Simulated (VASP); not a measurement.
# ScCl in VASP: relaxation of the atoms with PBEsol+D3(BJ)

Aim: the relaxation of the atoms of ScCl with PBEsol+D3(BJ).

Program: VASP 6.6.1. These are calculated values, not measurements. Logs are shortened: lines on timing, memory, paths and dates and some standing lists are left out, and cuts for length are marked.

**1. The cell of the first run**

The cell holds a slab with vacuum, 8 atoms: a = 3.473 Å, b = 3.473 Å, c = 29.705 Å, α = 90.00°, β = 90.00°, γ = 120.00°.

**2. Relaxation of the atoms, PBEsol+D3(BJ)**

INCAR reads:

```
SYSTEM = ScCl
ALGO = Normal ; EDIFF = 1E-7
EDIFFG = -0.03 ; ENCUT = 520
GGA = PS ; IBRION = 2
ISIF = 2 ; ISMEAR = -1
IVDW = 12 ; LASPH = .True.
LCHARG = .False. ; LREAL = .False.
LWAVE = .False. ; NELM = 60
NSW = 65 ; PREC = Accurate
SIGMA = 0.02
```

KPOINTS reads:

```
k-points
0
Gamma
  6 6 1
  0 0 0
```

POSCAR reads:

```
ScCl
1.0
    3.4730000000      0.0000000000      0.0000000000
   -1.7365000000      3.0077062270      0.0000000000
    0.0000000000      0.0000000000     29.7047453333
Cl Sc
4 4
Direct
    0.0000000000      0.0000000000      0.7475150880
    0.0000000000      0.0000000000      0.5522125560
    0.3333333330      0.6666666670      0.4477874440
    0.3333333330      0.6666666670      0.2524849120
    0.6666666670      0.3333333330      0.6921553930
    0.3333333330      0.6666666670      0.6075722510
    0.0000000000      0.0000000000      0.3924277490
    0.6666666670      0.3333333330      0.3078446070
```

Potentials or basis: VASP PAW PBE potentials, release 64 (Cl, Sc_sv).

Launch:

```
$ cat potpaw_PBE.64/Cl/POTCAR potpaw_PBE.64/Sc_sv/POTCAR > POTCAR
$ mpirun -np 1 vasp_std > vasp.out
```

OUTCAR:

```text
SYSTEM = ScCl
   EDIFF = 1E-7
   EDIFFG = -0.03
   ENCUT = 520
   GGA = PS
   IBRION = 2
   ISIF = 2
   ISMEAR = -1
   IVDW = 12
   LASPH = .True.
   LREAL = .False.
   NELM = 60
   NSW = 65
   PREC = Accurate
 IVDW          = 12

 ion  position               nearest neighbor table
   1  0.000  0.000  0.748-   5 2.59   5 2.59   5 2.59
   2  0.000  0.000  0.552-   6 2.59   6 2.59   6 2.59
   3  0.333  0.667  0.448-   7 2.59   7 2.59   7 2.59
   4  0.333  0.667  0.252-   8 2.59   8 2.59   8 2.59
   5  0.667  0.333  0.692-   1 2.59   1 2.59   1 2.59   6 3.21   6 3.21   6 3.21
   6  0.333  0.667  0.608-   2 2.59   2 2.59   2 2.59   5 3.21   5 3.21   5 3.21
   7  0.000  0.000  0.392-   3 2.59   3 2.59   3 2.59   8 3.21   8 3.21   8 3.21
   8  0.667  0.333  0.308-   4 2.59   4 2.59   4 2.59   7 3.21   7 3.21   7 3.21

  LATTYP: Found a hexagonal cell.
 ALAT       =     3.4730000000
 C/A-ratio  =     8.5530507726

  Lattice vectors:

 A1 = (   3.4730000000,   0.0000000000,   0.0000000000)
 A2 = (  -1.7365000000,   3.0077062270,   0.0000000000)
 A3 = (   0.0000000000,   0.0000000000,  29.7047453333)

Analysis of symmetry for initial positions (statically):
=====================================================================
 Subroutine PRICEL returns:
 Original cell was already a primitive cell.

 Routine SETGRP: Setting up the symmetry group for a
 hexagonal supercell.

 Subroutine GETGRP returns: Found 12 space group operations
 (whereof  6 operations were pure point group operations)
 out of a pool of 24 trial point group operations.

The static configuration has the point symmetry C_3v.
 The point group associated with its full space group is D_3d.

Analysis of symmetry for dynamics (positions and initial velocities):
=====================================================================
 Subroutine PRICEL returns:
 Original cell was already a primitive cell.

 Routine SETGRP: Setting up the symmetry group for a
 hexagonal supercell.

 Subroutine GETGRP returns: Found 12 space group operations
 (whereof  6 operations were pure point group operations)
 out of a pool of 24 trial point group operations.

The dynamic configuration has the point symmetry C_3v.
 The point group associated with its full space group is D_3d.

 Subroutine INISYM returns: Found 12 space group operations
 (whereof  6 operations are pure point group operations),
 and found     1 'primitive' translations

----------------------------------------------------------------------------------------

                                     Primitive cell

  volume of cell :     310.2888

  direct lattice vectors                    reciprocal lattice vectors
     3.473000000  0.000000000  0.000000000     0.287935502  0.166239640  0.000000000
[... 74 lines left out ...]
   ISPIN  =      1    spin polarized calculation?
   LNONCOLLINEAR =      F non collinear calculations
   LSORBIT =      F    spin-orbit coupling
   LASPH  =      T    aspherical Exc in radial PAW
   ENCUT  =  520.0 eV  38.22 Ry    6.18 a.u.   6.46  6.46 55.23*2*pi/ulx,y,z
   NELM   =     60;   NELMIN=  2; NELMDL= -5     # of ELM steps
   EDIFF  = 0.1E-06   stopping-criterion for ELM
   LREAL  =      F    real-space projection
   EDIFFG = -.3E-01   stopping-criterion for IOM
   NSW    =     65    number of steps for IOM
   IBRION =      2    ionic relax: 0-MD 1-quasi-New 2-CG
   NFREE  =      1    steps in history (QN), initial steepest desc. (CG)
   ISIF   =      2    stress and relaxation
   ISYM   =      2    0-nonsym 1-usesym 2-fastsym
   POTIM  = 0.5000    time-step for ionic-motion
   TEBEG  =    0.0;   TEEND  =   0.0 temperature during run
   PSTRESS=    0.0 pullay stress
   NELECT =      72.0000    total number of electrons
   NUPDOWN=      -1.0000    fix difference up-down
   EMIN   =  10.00;   EMAX   =-10.00  energy-range for DOS
   EFERMI =   0.00;   METHOD = LEGACY
   ISMEAR =    -1;   SIGMA  =   0.02  broadening in eV -4-tet -1-fermi 0-gaus
   EFERMI_NEDOS =   21; number of points for ismear=-14 and -15
   IALGO  =     38    algorithm
   IMIX   =      4    mixing-type and parameters
     AMIX     =   0.40;   BMIX     =  1.00
     AMIX_MAG =   1.60;   BMIX_MAG =  1.00
  volume/ion in A,a.u.               =      38.79       261.74
  Fermi-wavevector in a.u.,A,eV,Ry     =   1.005998  1.901060 13.769523  1.012031
  Thomas-Fermi vector in A             =   2.138712
   LORBIT       =      0    0 simple, 1 ext, 2 COOP (PROOUT), +10 PAW based schemes
   GGA     = PS    functional components
   LHFCALC =     F    Hartree Fock is set to
   AEXX    =    0.0000 exact exchange contribution
   IVDW    =    12    specifies the selected vdW correction
   LEPSILON=     F    determine dielectric tensor
   LRPA    =     F    only Hartree local field effects (RPA)
 conjugate gradient relaxation of ions
 non-spin polarized calculation
  energy-cutoff  :      520.00
  volume of cell :      310.29
 maximum number of plane-waves:      8417
 NGX is ok and might be reduce to    28
   NGX = 13   NGY = 13   NGZ =111

--------------------------------------- Ionic step        1  -------------------------------------------

 number of electron      72.0000003 magnetization

 Free energy of the ion-electron system (eV)
  ---------------------------------------------------
  ext. energy  EPLUGINS =         0.00000000
  ---------------------------------------------------
  free energy    TOTEN  =       -45.75005237 eV

  energy without entropy =      -45.70544893  energy(sigma->0) =      -45.72775065

------------------------ aborting loop because EDIFF is reached ----------------------------------------

 Edisp (eV)   -1.87321

 E8    (eV) :    -1.2445
[... 123 lines left out ...]
  FREE ENERGIE OF THE ION-ELECTRON SYSTEM (eV)
  ---------------------------------------------------
  free  energy   TOTEN  =       -47.6650100336 eV

  energy  without entropy=      -47.6278697918  energy(sigma->0) =      -47.64643991

[... ionic steps 4 to 23 ...]

--------------------------------------- Ionic step       24  -------------------------------------------

 number of electron      71.9999997 magnetization

------------------------ aborting loop because EDIFF is reached ----------------------------------------
[... 87 lines left out ...]
--------------------------------------- Ionic step       26  -------------------------------------------

 number of electron      71.9999998 magnetization

 Free energy of the ion-electron system (eV)
  ---------------------------------------------------
  ext. energy  EPLUGINS =         0.00000000
  ---------------------------------------------------
  free energy    TOTEN  =       -45.77608625 eV

  energy without entropy =      -45.74139102  energy(sigma->0) =      -45.75873863

 E-fermi :   0.5259     XC(G=0):  -5.8742

 val. band max:        0.5115560221   @ k =   0.3333   0.1667   0.0000
 cond. band min:       0.5354992983   @ k =   0.3333   0.1667   0.0000
 fundamental gap:      0.0239432762
 Fermi energy:         0.5258827857

 k-point     1 :       0.0000    0.0000    0.0000
  band No.  band energies     occupation
      1     -48.8889      2.00000
      2     -48.8889      2.00000
      3     -48.8504      2.00000
      4     -48.8503      2.00000
      5     -27.7273      2.00000
      6     -27.7271      2.00000
[... 350 lines left out ...]
  FREE ENERGIE OF THE ION-ELECTRON SYSTEM (eV)
  ---------------------------------------------------
  free  energy   TOTEN  =       -47.7065160434 eV

  energy  without entropy=      -47.6718208147  energy(sigma->0) =      -47.68916843

 reached required accuracy - stopping structural energy minimisation
```

OSZICAR:

```text
N       E                     dE             d eps       ncg     rms          rms(c)
DAV:   1     0.135194367431E+04    0.13519E+04   -0.31199E+04   658   0.150E+03
DAV:   2     0.169714084554E+03   -0.11822E+04   -0.11682E+04   866   0.608E+02
DAV:   3    -0.304525028191E+02   -0.20017E+03   -0.19483E+03  1012   0.277E+02
DAV:   4    -0.495990460565E+02   -0.19147E+02   -0.18970E+02   972   0.855E+01
[... 412 lines left out ...]
DAV:  11    -0.457760857793E+02   -0.29147E-06   -0.39224E-08   436   0.225E-03    0.118E-03
DAV:  12    -0.457760859147E+02   -0.13538E-06   -0.21923E-08   436   0.158E-03    0.706E-04
DAV:  13    -0.457760860506E+02   -0.13599E-06   -0.21190E-08   427   0.139E-03    0.324E-04
DAV:  14    -0.457760862300E+02   -0.17941E-06   -0.43041E-08   443   0.131E-03    0.261E-04
DAV:  15    -0.457760862488E+02   -0.18790E-07   -0.12828E-08   402   0.128E-03
  26 F= -.47706516E+02 E0= -.47689168E+02  d E =-.543353E-03
```

Run time: 42 min. Hardware: 1 thread of AMD EPYC 7R13 (Zen 3), shared host; peak memory 0.46 GiB.

What came out:

```
Free energy                  : -47.7065 eV
Energy gained by relaxing    : 10.4 meV/atom
Ionic steps                  : 26
Largest force after relaxing : 0.020 eV/Å
Band gap on the k mesh       : zero (bands 36 and 37 overlap by 0.46 eV)
Dispersion energy per atom   : -0.241 eV
```

Forces on the atoms (eV/Å):
```
Cl   0.000  0.000 -0.020
Cl   0.000  0.000 -0.011
Cl   0.000  0.000  0.011
Cl   0.000  0.000  0.020
Sc   0.000  0.000  0.002
Sc   0.000  0.000  0.008
Sc   0.000  0.000 -0.008
Sc   0.000  0.000 -0.002
```

The path:
```csv
step,energy change (eV),largest force (eV/Å),pressure (GPa)
1,0.0000,0.4128,-1.93
2,-0.0385,0.2128,-1.57
3,-0.0417,0.1415,-1.42
4,-0.0466,0.1229,-1.33
5,-0.0556,0.0646,-1.08
6,-0.0470,0.1618,-0.56
7,-0.0569,0.0522,-0.95
8,-0.0575,0.0473,-0.98
9,-0.0577,0.0905,-1.01
10,-0.0580,0.0897,-1.01
11,-0.0589,0.0887,-1.01
12,-0.0606,0.0864,-1.01
13,-0.0635,0.0831,-1.02
14,-0.0678,0.1271,-1.03
15,-0.0684,0.2694,-1.02
16,-0.0696,0.2009,-1.03
17,-0.0703,0.1956,-1.03
18,-0.0721,0.1818,-1.03
19,-0.0751,0.1529,-1.03
20,-0.0785,0.0961,-1.03
21,-0.0788,0.0911,-1.03
22,-0.0798,0.0771,-1.01
23,-0.0819,0.0621,-0.94
24,-0.0822,0.0935,-0.81
25,-0.0827,0.0666,-0.87
26,-0.0833,0.0201,-0.81
```

Final structure:
```xyz
8
Lattice="3.4730 0.0000 0.0000 -1.7365 3.0077 0.0000 0.0000 0.0000 29.7047" Properties=species:S:1:pos:R:3 pbc="T T T"
Cl    0.0000    0.0000   21.9448
Cl    0.0000    0.0000   16.2925
Cl    0.0000    2.0051   13.4123
Cl    0.0000    2.0051    7.7599
Sc    1.7365    1.0026   20.3632
Sc    0.0000    2.0051   17.8578
Sc    3.4730    0.0000   11.8470
Sc    1.7365    1.0026    9.3415
```

Caveat: there is no dipole correction, which matters where the two faces differ; the PAW data sets were made with another functional, which shifts forces and pressure a little.

The gap in the log of VASP goes by the Fermi energy; the results here count the filled bands.